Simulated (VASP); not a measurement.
# Mn3Al (Fm-3m) in VASP: single point with PBEsol

Aim: the single point of Mn3Al with PBEsol.

Program: VASP 6.6.1. These are calculated values, not measurements. Logs are shortened: lines on timing, memory, paths and dates and some standing lists are left out, and cuts for length are marked.

**1. The cell of the first run**

It takes space group Fm-3m (No. 225, cubic). The conventional cell has a = 5.229 Å, b = 5.229 Å, c = 5.229 Å, α = 90.00°, β = 90.00°, γ = 90.00°. Within 3.0 Å of Mn (site symmetry -43m) lie 10 Mn at 2.26 to 2.61 Å and 4 Al at 2.26 Å. Mn (site symmetry m-3m) has 8 Mn at 2.26 Å and 6 Al at 2.61 Å within 3.0 Å. Al (site symmetry m-3m) has 14 Mn at 2.26 to 2.61 Å within 3.0 Å.

**2. Single point, PBEsol, collinear spin, antiferromagnetic start (strain -0.080 along x and y, -0.080 along z)**

The input, INCAR:

```
PREC = Accurate
ENCUT = 500
EDIFF = 1E-6
ISMEAR = 0
SIGMA = 0.15
LREAL = False
LASPH = True
NELM = 200
ALGO = Normal
ISIF = 2
LWAVE = False
LCHARG = False
ISPIN = 2
MAGMOM = -1.18 -1.18 2.4 0
LORBIT = 11
LMAXMIX = 4
GGA = PS
NBANDS = 33
GGA_COMPAT = False
```

The input, KPOINTS:

```
regular mesh
0
Gamma
  14 14 14
```

The input, POSCAR:

```
Mn3Al
1.0
    0.0000000000      2.6143708363      2.6143708363
    2.6143708363      0.0000000000      2.6143708363
    2.6143708363      2.6143708363      0.0000000000
Mn Al
3 1
Direct
    0.7500000000      0.7500000000      0.7500000000
    0.2500000000      0.2500000000      0.2500000000
    0.0000000000      0.0000000000      0.0000000000
    0.5000000000      0.5000000000      0.5000000000
```

Potentials or basis: VASP PAW PBE potentials, release 64 (Mn_pv, Al).

On the command line:

```console
cat potpaw_PBE.64/Mn_pv/POTCAR potpaw_PBE.64/Al/POTCAR > POTCAR
mpirun -np 1 vasp_std > vasp.out
```

OUTCAR:

```text
PREC = Accurate
   ENCUT = 500
   EDIFF = 1E-6
   ISMEAR = 0
   LREAL = False
   LASPH = True
   NELM = 200
   ISIF = 2
   ISPIN = 2
   LORBIT = 11
   GGA = PS

 ion  position               nearest neighbor table
   1  0.750  0.750  0.750-   4 2.26   4 2.26   4 2.26   3 2.26   4 2.26   3 2.26   3 2.26   3 2.26
                             2 2.61   2 2.61   2 2.61   2 2.61   2 2.61   2 2.61
   2  0.250  0.250  0.250-   3 2.26   3 2.26   3 2.26   3 2.26   4 2.26   4 2.26   4 2.26   4 2.26
                             1 2.61   1 2.61   1 2.61   1 2.61   1 2.61   1 2.61
   3  0.000  0.000  0.000-   1 2.26   1 2.26   1 2.26   1 2.26   2 2.26   2 2.26   2 2.26   2 2.26
                             4 2.61   4 2.61   4 2.61   4 2.61   4 2.61   4 2.61
   4  0.500  0.500  0.500-   2 2.26   2 2.26   2 2.26   1 2.26   2 2.26   1 2.26   1 2.26   1 2.26
                             3 2.61   3 2.61   3 2.61   3 2.61   3 2.61   3 2.61

  LATTYP: Found a face centered cubic cell.
 ALAT       =     5.2287416726

  Lattice vectors:

 A1 = (   0.0000000000,   2.6143708363,   2.6143708363)
 A2 = (   2.6143708363,   0.0000000000,   2.6143708363)
 A3 = (   2.6143708363,   2.6143708363,   0.0000000000)

Analysis of symmetry for initial positions (statically):
=====================================================================
 Subroutine PRICEL returns:
 Original cell was already a primitive cell.

 Routine SETGRP: Setting up the symmetry group for a
 face centered cubic supercell.

 Subroutine GETGRP returns: Found 48 space group operations
 (whereof 48 operations were pure point group operations)
 out of a pool of 48 trial point group operations.

The static configuration has the point symmetry O_h .

Analysis of symmetry for dynamics (positions and initial velocities):
=====================================================================
 Subroutine PRICEL returns:
 Original cell was already a primitive cell.

 Routine SETGRP: Setting up the symmetry group for a
 face centered cubic supercell.

 Subroutine GETGRP returns: Found 48 space group operations
 (whereof 48 operations were pure point group operations)
 out of a pool of 48 trial point group operations.

The dynamic configuration has the point symmetry O_h .

Analysis of structural, dynamic, and magnetic symmetry:
=====================================================================
 Subroutine PRICEL returns:
 Original cell was already a primitive cell.

 Routine SETGRP: Setting up the symmetry group for a
 face centered cubic supercell.

 Subroutine GETGRP returns: Found 48 space group operations
 (whereof 48 operations were pure point group operations)
 out of a pool of 48 trial point group operations.

The overall configuration has the point symmetry O_h .

 Subroutine INISYM returns: Found 48 space group operations
 (whereof 48 operations are pure point group operations),
 and found     1 'primitive' translations

----------------------------------------------------------------------------------------

                                     Primitive cell

  volume of cell :      35.7381

  direct lattice vectors                    reciprocal lattice vectors
     0.000000000  2.614370836  2.614370836    -0.191250603  0.191250603  0.191250603
     2.614370836  0.000000000  2.614370836     0.191250603 -0.191250603  0.191250603
     2.614370836  2.614370836  0.000000000     0.191250603  0.191250603 -0.191250603

  length of vectors
     3.697278694  3.697278694  3.697278694     0.331255762  0.331255762  0.331255762

  position of ions in fractional coordinates (direct lattice)
     0.750000000  0.750000000  0.750000000
     0.250000000  0.250000000  0.250000000
     0.000000000  0.000000000  0.000000000
     0.500000000  0.500000000  0.500000000

  ion indices of the primitive-cell ions
   primitive index   ion index
                 1           1
                 2           2
                 3           3
                 4           4

[... 25 lines left out ...]

 Following reciprocal coordinates:
            Coordinates               Weight
  0.000000  0.000000  0.000000      1.000000
  0.071429  0.000000  0.000000      8.000000
  0.142857  0.000000  0.000000      8.000000
  0.214286  0.000000  0.000000      8.000000
  0.285714  0.000000  0.000000      8.000000
  0.357143  0.000000  0.000000      8.000000
[... 16 lines left out ...]
  0.214286  0.142857  0.000000     24.000000
  0.285714  0.142857  0.000000     24.000000
 [... further k-points ...]
   k-points           NKPTS =    104   k-points in BZ     NKDIM =    104   number of bands    NBANDS=     33
   number of dos      NEDOS =    301   number of ions     NIONS =      4
   total plane-waves  NPLWV =  21952
   dimension x,y,z NGX =    28 NGY =   28 NGZ =   28
   dimension x,y,z NGXF=    56 NGYF=   56 NGZF=   56
   ions per type =               3   1
   NGX,Y,Z   is equivalent  to a cutoff of  12.59, 12.59, 12.59 a.u.
   NGXF,Y,Z  is equivalent  to a cutoff of  25.18, 25.18, 25.18 a.u.
 SYSTEM =  unknown system
   PREC   = accura    normal or accurate (medium, high low for compatibility)
   ISTART =      0    job   : 0-new  1-cont  2-samecut
   ICHARG =      2    charge: 1-file 2-atom 10-const
   ISPIN  =      2    spin polarized calculation?
   LNONCOLLINEAR =      F non collinear calculations
   LSORBIT =      F    spin-orbit coupling
   LASPH  =      T    aspherical Exc in radial PAW
   ENCUT  =  500.0 eV  36.75 Ry    6.06 a.u.   6.74  6.74  6.74*2*pi/ulx,y,z
   NELM   =    200;   NELMIN=  2; NELMDL= -5     # of ELM steps
   EDIFF  = 0.1E-05   stopping-criterion for ELM
   LREAL  =      F    real-space projection
   EDIFFG = 0.1E-04   stopping-criterion for IOM
   NSW    =      0    number of steps for IOM
   IBRION =     -1    ionic relax: 0-MD 1-quasi-New 2-CG
   NFREE  =      0    steps in history (QN), initial steepest desc. (CG)
   ISIF   =      2    stress and relaxation
   ISYM   =      2    0-nonsym 1-usesym 2-fastsym
   POTIM  = 0.5000    time-step for ionic-motion
   TEBEG  =    0.0;   TEEND  =   0.0 temperature during run
   PSTRESS=    0.0 pullay stress
   NELECT =      42.0000    total number of electrons
   NUPDOWN=      -1.0000    fix difference up-down
   EMIN   =  10.00;   EMAX   =-10.00  energy-range for DOS
   EFERMI =   0.00;   METHOD = LEGACY
   ISMEAR =     0;   SIGMA  =   0.15  broadening in eV -4-tet -1-fermi 0-gaus
   EFERMI_NEDOS =   21; number of points for ismear=-14 and -15
   IALGO  =     38    algorithm
   IMIX   =      4    mixing-type and parameters
     AMIX     =   0.40;   BMIX     =  1.00
     AMIX_MAG =   1.60;   BMIX_MAG =  1.00
  volume/ion in A,a.u.               =       8.93        60.29
  Fermi-wavevector in a.u.,A,eV,Ry     =   1.727617  3.264722 40.608760  2.984660
  Thomas-Fermi vector in A             =   2.802706
   LORBIT       =     11    0 simple, 1 ext, 2 COOP (PROOUT), +10 PAW based schemes
   GGA     = PS    functional components
   LHFCALC =     F    Hartree Fock is set to
   AEXX    =    0.0000 exact exchange contribution
   IVDW    =     0    specifies the selected vdW correction
   LEPSILON=     F    determine dielectric tensor
   LRPA    =     F    only Hartree local field effects (RPA)
 spin polarized calculation
 Gauss-broadening in eV      SIGMA  =   0.15
  energy-cutoff  :      500.00
  volume of cell :       35.74
 maximum number of plane-waves:       934
   NGX = 13   NGY = 13   NGZ = 13

 number of electron      41.9999956 magnetization      -0.0017096

 number of electron      41.9999956 magnetization       0.0024940

 Free energy of the ion-electron system (eV)
  ---------------------------------------------------
  ext. energy  EPLUGINS =         0.00000000
  ---------------------------------------------------
  free energy    TOTEN  =       -31.74348298 eV

  energy without entropy =      -31.68910527  energy(sigma->0) =      -31.71629413

 E-fermi :  13.6645     XC(G=0): -14.6901

 val. band max:       13.6625512241   @ k =   0.5000   0.2857   0.0000
 cond. band min:      13.6676337668   @ k =  -0.3571   0.3571   0.0000
 fundamental gap:      0.0050825427
 Fermi energy:        13.6645216039

 spin component 1

 k-point     1 :       0.0000    0.0000    0.0000
  band No.  band energies     occupation
      1     -34.9978      1.00000
      2     -34.9978      1.00000
      3     -34.9978      1.00000
      4     -34.1123      1.00000
      5     -34.1123      1.00000
      6     -34.1123      1.00000
[... 853 lines left out ...]
     32      23.9787      0.00000
     33      27.1616      0.00000

 [... further k-points ...]

 spin component 2

 k-point     1 :       0.0000    0.0000    0.0000
  band No.  band energies     occupation
      1     -34.9951      1.00000
      2     -34.9951      1.00000
      3     -34.9951      1.00000
      4     -34.1123      1.00000
      5     -34.1123      1.00000
      6     -34.1123      1.00000
[... 853 lines left out ...]
     32      23.9788      0.00000
     33      27.1620      0.00000

 [... further k-points ...]

------------------------ aborting loop because EDIFF is reached ----------------------------------------

  FORCE on cell =-STRESS in cart. coord.  units (eV):
  Direction    XX          YY          ZZ          XY          YZ          ZX
  --------------------------------------------------------------------------------------
  -------------------------------------------------------------------------------------
  Total       17.9841289     17.9841289     17.9841289     -0.0000000     -0.0000000      0.0000000
  in kB      806.2475751    806.2475751    806.2475751     -0.0000000     -0.0000000      0.0000000
  external PRESSURE =     806.2475751 kB  Pullay stress =       0.0000000 kB

 VOLUME and BASIS-vectors are now :
 -----------------------------------------------------------------------------
  energy-cutoff  :      500.00
  volume of cell :       35.74
      direct lattice vectors                 reciprocal lattice vectors
     0.000000000  2.614370836  2.614370836    -0.191250603  0.191250603  0.191250603
     2.614370836  0.000000000  2.614370836     0.191250603 -0.191250603  0.191250603
     2.614370836  2.614370836  0.000000000     0.191250603  0.191250603 -0.191250603

 POSITION                                       TOTAL-FORCE (eV/Angst)
 -----------------------------------------------------------------------------------
      3.92156      3.92156      3.92156        -0.000000     -0.000000      0.000000
      1.30719      1.30719      1.30719         0.000000      0.000000     -0.000000
      0.00000      0.00000      0.00000        -0.000000      0.000000      0.000000
      2.61437      2.61437      2.61437        -0.000000      0.000000      0.000000
 -----------------------------------------------------------------------------------
    total drift:                                0.000000     -0.000000      0.000000

  FREE ENERGIE OF THE ION-ELECTRON SYSTEM (eV)
  ---------------------------------------------------
  free  energy   TOTEN  =       -31.7434829837 eV

  energy  without entropy=      -31.6891052719  energy(sigma->0) =      -31.71629413

 total charge

# of ion       s       p       d       tot
------------------------------------------
    1        0.470   6.550   5.493  12.513
    2        0.470   6.550   5.493  12.513
    3        0.516   6.606   5.293  12.415
    4        0.473   0.600   0.000   1.074
--------------------------------------------------
tot          1.929  20.307  16.280  38.515

 magnetization (x)

# of ion       s       p       d       tot
------------------------------------------
    1       -0.000  -0.000  -0.000  -0.000
    2       -0.000  -0.000  -0.000  -0.000
    3        0.000   0.000   0.002   0.003
    4        0.000  -0.000   0.000  -0.000
--------------------------------------------------
tot          0.000  -0.000   0.002   0.002
```

It took 4.4 min on 1 thread of Intel Xeon 6975P-C, shared host; peak memory 0.29 GiB.

Results:

| Property | Result |
| --- | --- |
| Free energy | -31.7435 eV |
| Pressure | 80.6 GPa |
| Band gap on the k mesh | zero (filled and empty bands overlap) |
| Net moment | 0.00 μB per cell |
| Valence electrons inside the program's atomic spheres | Mn 12.51, 12.41; Al 1.07 |

Levels at points of the mesh, in eV from the Fermi level:
Spin up:
```csv
k point,band 18,band 19,band 20,band 21,band 22,band 23,band 24,band 25
"(0.00, 0.00, 0.00)",-2.79,0.62,0.62,0.62,0.65,0.65,1.54,1.54
"(0.50, 0.00, 0.00)",-2.25,-1.13,-1.13,-0.85,0.62,0.62,0.99,0.99
"(0.50, 0.50, 0.00)",-1.59,-1.59,-0.19,-0.19,0.51,0.54,0.71,1.25
```
Spin down:
| k point | band 19 | band 20 | band 21 | band 22 | band 23 | band 24 |
| --- | --- | --- | --- | --- | --- | --- |
| (0.00, 0.00, 0.00) | 0.62 | 0.62 | 0.62 | 0.66 | 0.66 | 1.54 |
| (0.50, 0.00, 0.00) | -1.13 | -1.13 | -0.85 | 0.62 | 0.62 | 1.00 |
| (0.50, 0.50, 0.00) | -1.59 | -0.19 | -0.19 | 0.51 | 0.54 | 0.71 |

Caveat: the cell differs from its parent crystal (strain -0.080 along x and y, -0.080 along z); the starting moments collapsed, and a magnetic state may lie lower; the PAW data sets were made with another functional, which shifts forces and pressure a little.
